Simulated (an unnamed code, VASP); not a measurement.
# In9Ga7As16 (In0.535Ga0.465As, zincblende random alloy): VASP beside the unnamed code, part 2 of 2

Aim: how closely do two programs agree when they are given the same cell, functional and k mesh? The cell is invented: As first built, before any earlier steps moved the atoms or strained the cell (in the runner's words): 1x2x2 conventional cells of the InAs type (32 atoms: 7 Ga, 16 As, 9 In); In/Ga share their sites, the best of 600 random draws by like-pair counts in two shells; start lattice by linear mixing of the end members' cells; atoms moved at random by 0.02 A. It may not be a known or stable phase. Of the first pair: The structure shown is the start of the unnamed-code relaxation below; VASP solves that cell, so the two are compared at the walk's first step.

VASP 6.6.1 and the unnamed code.

So far: The structure; the unnamed code: relaxation, PBEsol.

## 3. VASP: single point, PBEsol, start cell, pair 1

Level of this step: PBEsol; plane waves and PAW (Ga_d, As, In_d); invented cell (VASP).

The same cell, functional, mesh and smearing now go to VASP, with its own data sets.

Lines of VASP's logs that name or quote its potential files are left out.

INCAR reads:

```
SYSTEM = In9Ga7As16
PREC = Accurate
ENCUT = 400
EDIFF = 1E-06
NELM = 120
ISMEAR = -1
SIGMA = 0.01
LREAL = Auto
ALGO = Normal
GGA = PS
NBANDS = 168
LORBIT = 11
LWAVE = .FALSE.
LCHARG = .FALSE.
ISIF = 2
ISYM = 0
LASPH = .TRUE.
GGA_COMPAT = .FALSE.
EFERMI = MIDGAP
KPAR = 4
```

POSCAR reads:

```
In9Ga7As16
1.0
    5.8582300000      0.0000000000      0.0000000000
    0.0000000000     11.7164600000      0.0000000000
    0.0000000000      0.0000000000     11.7164600000
Ga As In
7 16 9
Direct
    0.4908991282      0.0010327351      0.2495719697
    0.4948764388      0.2511936199      0.9999180640
    0.0100713014      0.7462066187      0.2486331196
    0.0001707000      0.4993487794      0.5011069897
    0.0030384604      0.7508240544      0.7501071143
    0.4976247092      0.5003132345      0.7515324595
    0.5004241896      0.7464199938      0.5028822699
    0.2483173245      0.1265057876      0.3741488470
    0.2536943753      0.3744475720      0.1275470577
    0.7544770349      0.1239111472      0.1200277217
    0.7511995944      0.3733209519      0.3766837424
    0.2513045749      0.1243720373      0.8733866714
    0.2471053543      0.3775116375      0.6266483221
    0.7492877542      0.1255584025      0.6265800421
    0.7493901742      0.3719212117      0.8778504770
    0.2489147746      0.6239597967      0.3750620921
    0.2467639543      0.8731562264      0.1253877024
    0.7475978239      0.6257436120      0.1257120325
    0.7567814852      0.8745559666      0.3751815822
    0.2481978345      0.6270580022      0.8758618217
    0.2513557849      0.8782601571      0.6255217019
    0.7509947544      0.6227905016      0.6220479565
    0.7483147640      0.8751960917      0.8731562264
    0.9968027886      0.0013314602      0.9990560289
    0.9980659687      0.2494524797      0.2481722295
    0.0030213904      0.0024836853      0.5018068598
    0.0053258407      0.2466700693      0.7515922045
    0.4996218994      0.0023983353      0.7489378191
    0.5028822699      0.2530969252      0.5011069897
    0.0005974501      0.4998011345      0.0009815251
    0.4995365494      0.4981026692      0.2511594799
    0.5058865903      0.7507813794      0.0019459803
```

KPOINTS reads:

```
Points of the shifted mesh
12
Reciprocal
 0.0000000000  0.2500000000  0.2500000000 1
 0.0000000000  0.2500000000  0.7500000000 1
 0.0000000000  0.7500000000  0.2500000000 1
 0.0000000000  0.7500000000  0.7500000000 1
 0.3333333333  0.2500000000  0.2500000000 1
 0.3333333333  0.2500000000  0.7500000000 1
 0.3333333333  0.7500000000  0.2500000000 1
 0.3333333333  0.7500000000  0.7500000000 1
 0.6666666667  0.2500000000  0.2500000000 1
 0.6666666667  0.2500000000  0.7500000000 1
 0.6666666667  0.7500000000  0.2500000000 1
 0.6666666667  0.7500000000  0.7500000000 1
```

PAW data sets: Ga_d, As and In_d (PBE family, release 64).

Launch:

```sh
$ mpirun -np 4 vasp_std
```

Numbers of over 12 decimals in the logs are rounded to 6 here.

Output:

```text
[banner, memory and clock lines left out]
running    4 mpi-ranks, on    1 nodes
[...]
|                                                                             |
|               ----> ADVICE to this user running VASP <----                  |
|                                                                             |
|     You enforced a specific xc type in the INCAR file but a different       |
|     [... a line on the potential file left out ...]
|     I HOPE YOU KNOW WHAT YOU ARE DOING!                                     |
|                                                                             |

 LDA part: xc-table for (Slater+PW92), standard interpolation
 POSCAR, INCAR and KPOINTS ok, starting setup
[...]
entering main loop
       N       E                     dE             d eps       ncg     rms          rms(c)
DAV:   1     0.315789295865E+04    0.31579E+04   -0.10210E+05  4040   0.182E+03
DAV:   2     0.569817161101E+03   -0.25881E+04   -0.25264E+04  4096   0.540E+02
DAV:   3    -0.629187056227E+02   -0.63274E+03   -0.59475E+03  4712   0.237E+02
DAV:   4    -0.136653008893E+03   -0.73734E+02   -0.71559E+02  4880   0.741E+01
[...]
DAV:  15    -0.137766410766E+03    0.94902E-05   -0.36034E-05  5632   0.111E-01    0.219E-02
DAV:  16    -0.137766412833E+03   -0.20675E-05   -0.32699E-05  5280   0.316E-02    0.823E-03
DAV:  17    -0.137766413069E+03   -0.23612E-06   -0.52489E-06  3296   0.109E-02
   1 F= -.13776641E+03 E0= -.13776641E+03  d E =0.000000E+00
```

Hardware: 4 MPI ranks of AMD EPYC 9R45 (Zen 5), shared host.

OUTCAR, selected parts (step 3):

```text
  Total       11.6781028     11.7790678     11.8772082     -0.6695467     -0.6868476     -0.3657030
  in kB       23.2661021     23.4672530     23.6627768     -1.3339275     -1.3683957     -0.7285843
  external PRESSURE =      23.4653773 kB  Pullay stress =       0.0000000 kB

 POSITION                                       TOTAL-FORCE (eV/Angst)
 -----------------------------------------------------------------------------------
      2.87580      0.01210      2.92410         0.432130     -0.206480      0.041175
      2.89910      2.94310     11.71550         0.140437     -0.166626      0.029280
      0.05900      8.74290      2.91310        -0.463830      0.237611      0.198235
      0.00100      5.85060      5.87120         0.002283      0.025141     -0.181624
      0.01780      8.79700      8.78860        -0.117424     -0.004988     -0.183146
      2.91520      5.86190      8.80530         0.138836      0.038847      0.033236
      2.93160      8.74540      5.89200         0.012244      0.392892     -0.306734
      1.45470      1.48220      4.38370         0.877022     -0.503840     -0.448331
      1.48620      4.38720      1.49440         0.397975     -0.658664     -1.021838
      4.41990      1.45180      1.40630        -2.040251      0.364775      0.551715
      4.40070      4.37400      4.41340         0.906275      0.921736      0.387905
      1.47220      1.45720     10.23300         0.785477      0.584621      1.202452
      1.44760      4.42310      7.34210         0.069457      1.098846     -0.019269
      4.38950      1.47110      7.34130         0.095654      0.178821     -0.227331
[...]
-----------------------------------------------------------------------------------
    total drift:                                0.002546      0.000322     -0.016382

  FREE ENERGIE OF THE ION-ELECTRON SYSTEM (eV)
  ---------------------------------------------------
  free  energy   TOTEN  =      -137.7664130695 eV

  energy  without entropy=     -137.7664130695  energy(sigma->0) =     -137.76641307

[... 3 further parts left out ...]
[key lines of the parts left out:]
E-fermi :   4.7558
```

The run ends at a pressure of 2.35 GPa, with forces up to 2.1 eV/Å.

## 4. Differences

Known differences besides the potentials themselves: the data sets hold 448 valence electrons in the unnamed code (on its default PAW (the set named soft_2) files) and 288 in VASP; the cutoff is 420 eV in the unnamed code and 400 eV in VASP (PREC = Accurate, projectors in real space); the unnamed code makes its cores anew for this functional, VASP keeps those of its PBE data sets. Total energies have different zeros and are not compared.

Forces on 8 of the 32 atoms, those with the largest forces and the largest differences (eV/Å; atoms numbered as in POSCAR):

| atom | unnamed code x, y, z | VASP x, y, z |
| --- | --- | --- |
| As10 | -2.022, 0.365, 0.549 | -2.040, 0.365, 0.552 |
| As11 | 0.904, 0.909, 0.395 | 0.906, 0.922, 0.388 |
| As12 | 0.784, 0.580, 1.192 | 0.785, 0.585, 1.202 |
| As15 | -1.268, 0.157, -0.253 | -1.273, 0.159, -0.255 |
| As17 | 0.036, 0.253, 1.105 | 0.044, 0.264, 1.107 |
| As18 | 0.957, 0.325, 0.846 | 0.963, 0.327, 0.849 |
| As19 | -0.895, -0.697, -0.713 | -0.893, -0.697, -0.718 |
| As21 | 0.013, -1.758, -0.022 | 0.008, -1.761, -0.026 |

The forces differ by 4.2 meV/Å r.m.s., which is 0.7 % of the r.m.s. force of 0.559 eV/Å (both taken over all components).

## 5. The unnamed code: relaxation, PBEsol

This run makes the geometry at which the two programs are then compared. The cell compared in this pair holds 820.60 Å³, against 804.19 Å³ for the pair before.

The structure compared here is the end of the unnamed-code relaxation.

This is the run of step 2 again, met here at its other cell.

## 6. VASP: single point, PBEsol, relaxed cell, pair 2

The same cell, functional, mesh and smearing now go to VASP, with its own data sets.

INCAR, as its differences from that of step 3:

```diff
@@ -2,3 +2,3 @@
 PREC = Accurate
-ENCUT = 400
+ENCUT = 500
 EDIFF = 1E-06
```

POSCAR reads:

```
In9Ga7As16
1.0
    5.8967020000      0.0000270000     -0.0000780000
    0.0000540000     11.7969040000      0.0073900000
   -0.0001570000      0.0073900000     11.7964840000
Ga As In
7 16 9
Direct
    0.4978000000      0.9951300000      0.2505100000
    0.4981800000      0.2502100000      0.0004100000
    0.9992600000      0.7517600000      0.2572500000
    0.0002100000      0.5086400000      0.5041800000
    0.0022600000      0.7432600000      0.7432300000
    0.4983900000      0.5045600000      0.7461100000
    0.4984400000      0.7459100000      0.5003000000
    0.2647100000      0.1176000000      0.3706500000
    0.2632700000      0.3714200000      0.1198500000
    0.7212300000      0.1231700000      0.1254400000
    0.7727500000      0.3835800000      0.3822400000
    0.2606400000      0.1300900000      0.8810800000
    0.2483600000      0.3906300000      0.6240500000
    0.7560200000      0.1243000000      0.6244700000
    0.7183900000      0.3777100000      0.8746600000
    0.2366100000      0.6315400000      0.3827200000
    0.2472100000      0.8727000000      0.1383800000
    0.7692100000      0.6314600000      0.1321300000
    0.7319400000      0.8668800000      0.3704500000
    0.2513700000      0.6255200000      0.8625300000
    0.2516600000      0.8609400000      0.6240400000
    0.7469900000      0.6252400000      0.6239500000
    0.7728000000      0.8660300000      0.8679900000
    0.9995900000      0.9994600000      0.0042000000
    0.0002000000      0.2468900000      0.2480500000
    0.9999400000      0.9916900000      0.4962300000
    0.0003300000      0.2569700000      0.7524700000
    0.5013000000      0.9954200000      0.7505300000
    0.5011000000      0.2549000000      0.5003000000
    0.9997300000      0.4999300000      0.9958200000
    0.5011500000      0.5041400000      0.2546500000
    0.5014900000      0.7500100000      0.0004500000
```

KPOINTS is that of step 3.

Launch:

```sh
$ mpirun -np 4 vasp_std
```

Output:

```text
[banner, memory and clock lines left out]
running    4 mpi-ranks, on    1 nodes
[...]
[... a notice as in an earlier step ...]

 LDA part: xc-table for (Slater+PW92), standard interpolation
 POSCAR, INCAR and KPOINTS ok, starting setup
[...]
entering main loop
       N       E                     dE             d eps       ncg     rms          rms(c)
DAV:   1     0.347468245198E+04    0.34747E+04   -0.11522E+05  4064   0.209E+03
DAV:   2     0.689352574160E+03   -0.27853E+04   -0.27149E+04  4032   0.615E+02
DAV:   3    -0.426617221040E+02   -0.73201E+03   -0.68915E+03  4664   0.260E+02
DAV:   4    -0.136910323851E+03   -0.94249E+02   -0.91216E+02  4912   0.843E+01
[...]
DAV:  15    -0.139617248921E+03    0.12901E-05   -0.43674E-05  5568   0.550E-02    0.132E-02
DAV:  16    -0.139617253385E+03   -0.44639E-05   -0.43639E-05  4160   0.220E-02    0.432E-03
DAV:  17    -0.139617253355E+03    0.30028E-07   -0.27284E-06  3040   0.175E-02
   1 F= -.13961725E+03 E0= -.13961725E+03  d E =0.000000E+00
```

From OUTCAR (step 6):

```text
  Total        0.6160382      0.6080961      0.6066240     -0.0068615      0.0963384      0.0066105
  in kB        1.2027867      1.1872800      1.1844058     -0.0133968      0.1880963      0.0129067
  external PRESSURE =       1.1914908 kB  Pullay stress =       0.0000000 kB

 POSITION                                       TOTAL-FORCE (eV/Angst)
 -----------------------------------------------------------------------------------
      2.93539     11.74132      2.96245         0.003970     -0.002513     -0.006092
      2.93763      2.95172      0.00665         0.003666     -0.003129      0.000933
      5.89234      8.87037      3.04012        -0.003501      0.000267      0.004490
      0.00119      6.00410      5.95131        -0.003336     -0.000365      0.000028
      0.01325      8.77366      8.77299        -0.008581     -0.004212     -0.002507
      2.93877      5.95777      8.80516         0.002396     -0.001792      0.002144
      2.93911      8.80314      5.90725        -0.001902     -0.000177     -0.002030
      1.56086      1.39006      4.37322         0.001549      0.003420      0.000649
      1.55243      4.38250      1.41653         0.002248      0.001164      0.002901
      4.25287      1.45397      1.48060        -0.000933     -0.002228     -0.000826
      4.55664      4.52790      4.51186         0.003386     -0.000978      0.002817
      1.53679      1.54118     10.39459        -0.001568     -0.001359     -0.003800
      1.46443      4.61284      7.36446        -0.000759     -0.004348      0.000544
      4.45793      1.47099      7.36741         0.003448     -0.002557     -0.000566
[...]
-----------------------------------------------------------------------------------
    total drift:                               -0.012394      0.016518     -0.000742

  FREE ENERGIE OF THE ION-ELECTRON SYSTEM (eV)
  ---------------------------------------------------
  free  energy   TOTEN  =      -139.6172533550 eV

  energy  without entropy=     -139.6172533550  energy(sigma->0) =     -139.61725336

[... 1 part as in an earlier step ...]

[... 2 further parts left out ...]
[key lines of the parts left out:]
E-fermi :   4.5597
```

The run ends at a pressure of 0.12 GPa, with forces up to 0.0099 eV/Å.

## 7. Side by side

What differs besides the data sets and the points named for the pairs above, as far as they apply: the data sets hold 448 valence electrons in the unnamed code (on its default PAW (the set named soft_2) files) and 288 in VASP; the cutoff is 420 eV in the unnamed code and 500 eV in VASP (PREC = Accurate, projectors in real space); the unnamed code's pressure holds a Pulay correction, VASP's none. Total energies have different zeros and are not compared.

The two programs side by side:

| quantity | unnamed code | VASP | difference |
| --- | --- | --- | --- |
| pressure (GPa) | 0.01 | 0.12 | -0.11 |
| gap on the k mesh (eV) | 1.016 | 1.014 | +0.002 |

The largest component of a force difference here is 10 meV/Å. A gap on the mesh is an upper bound, since the band edges may lie between its points.

## 8. Outcome

```
r.m.s. force difference (single point, PBEsol, start cell, pair 1)           : 0.75 % of the r.m.s. force
difference in gap on the k mesh (single point, PBEsol, relaxed cell, pair 2) : 0.0024 eV
```

In words: The r.m.s. force difference is 0.75 % of the r.m.s. force (single point, PBEsol, start cell, pair 1), within the 3 % picked in this series as the mark of a large difference. The data sets hold unlike numbers of valence electrons (448 in the unnamed code and 288 in VASP), so part of the differences may come from the potentials. Such differences can come from data sets, numerical settings and the points named under the comparisons, not from the functional's error against experiment.

[Lines on the potential files, build, host, timing and source positions are cut from VASP's logs without a mark.]

[Logs are printed without paths, hosts, clocks, repeated set-up lines and the standing remarks that a program may print on its own settings, such as how far it seeks lower states.]

[Hosts, paths, dates, database ids (printed as entryN), source tags and the programs' standing remarks are cut or masked in the printed files.]

[VASP runs that did not converge can be left out without a line of their own.]
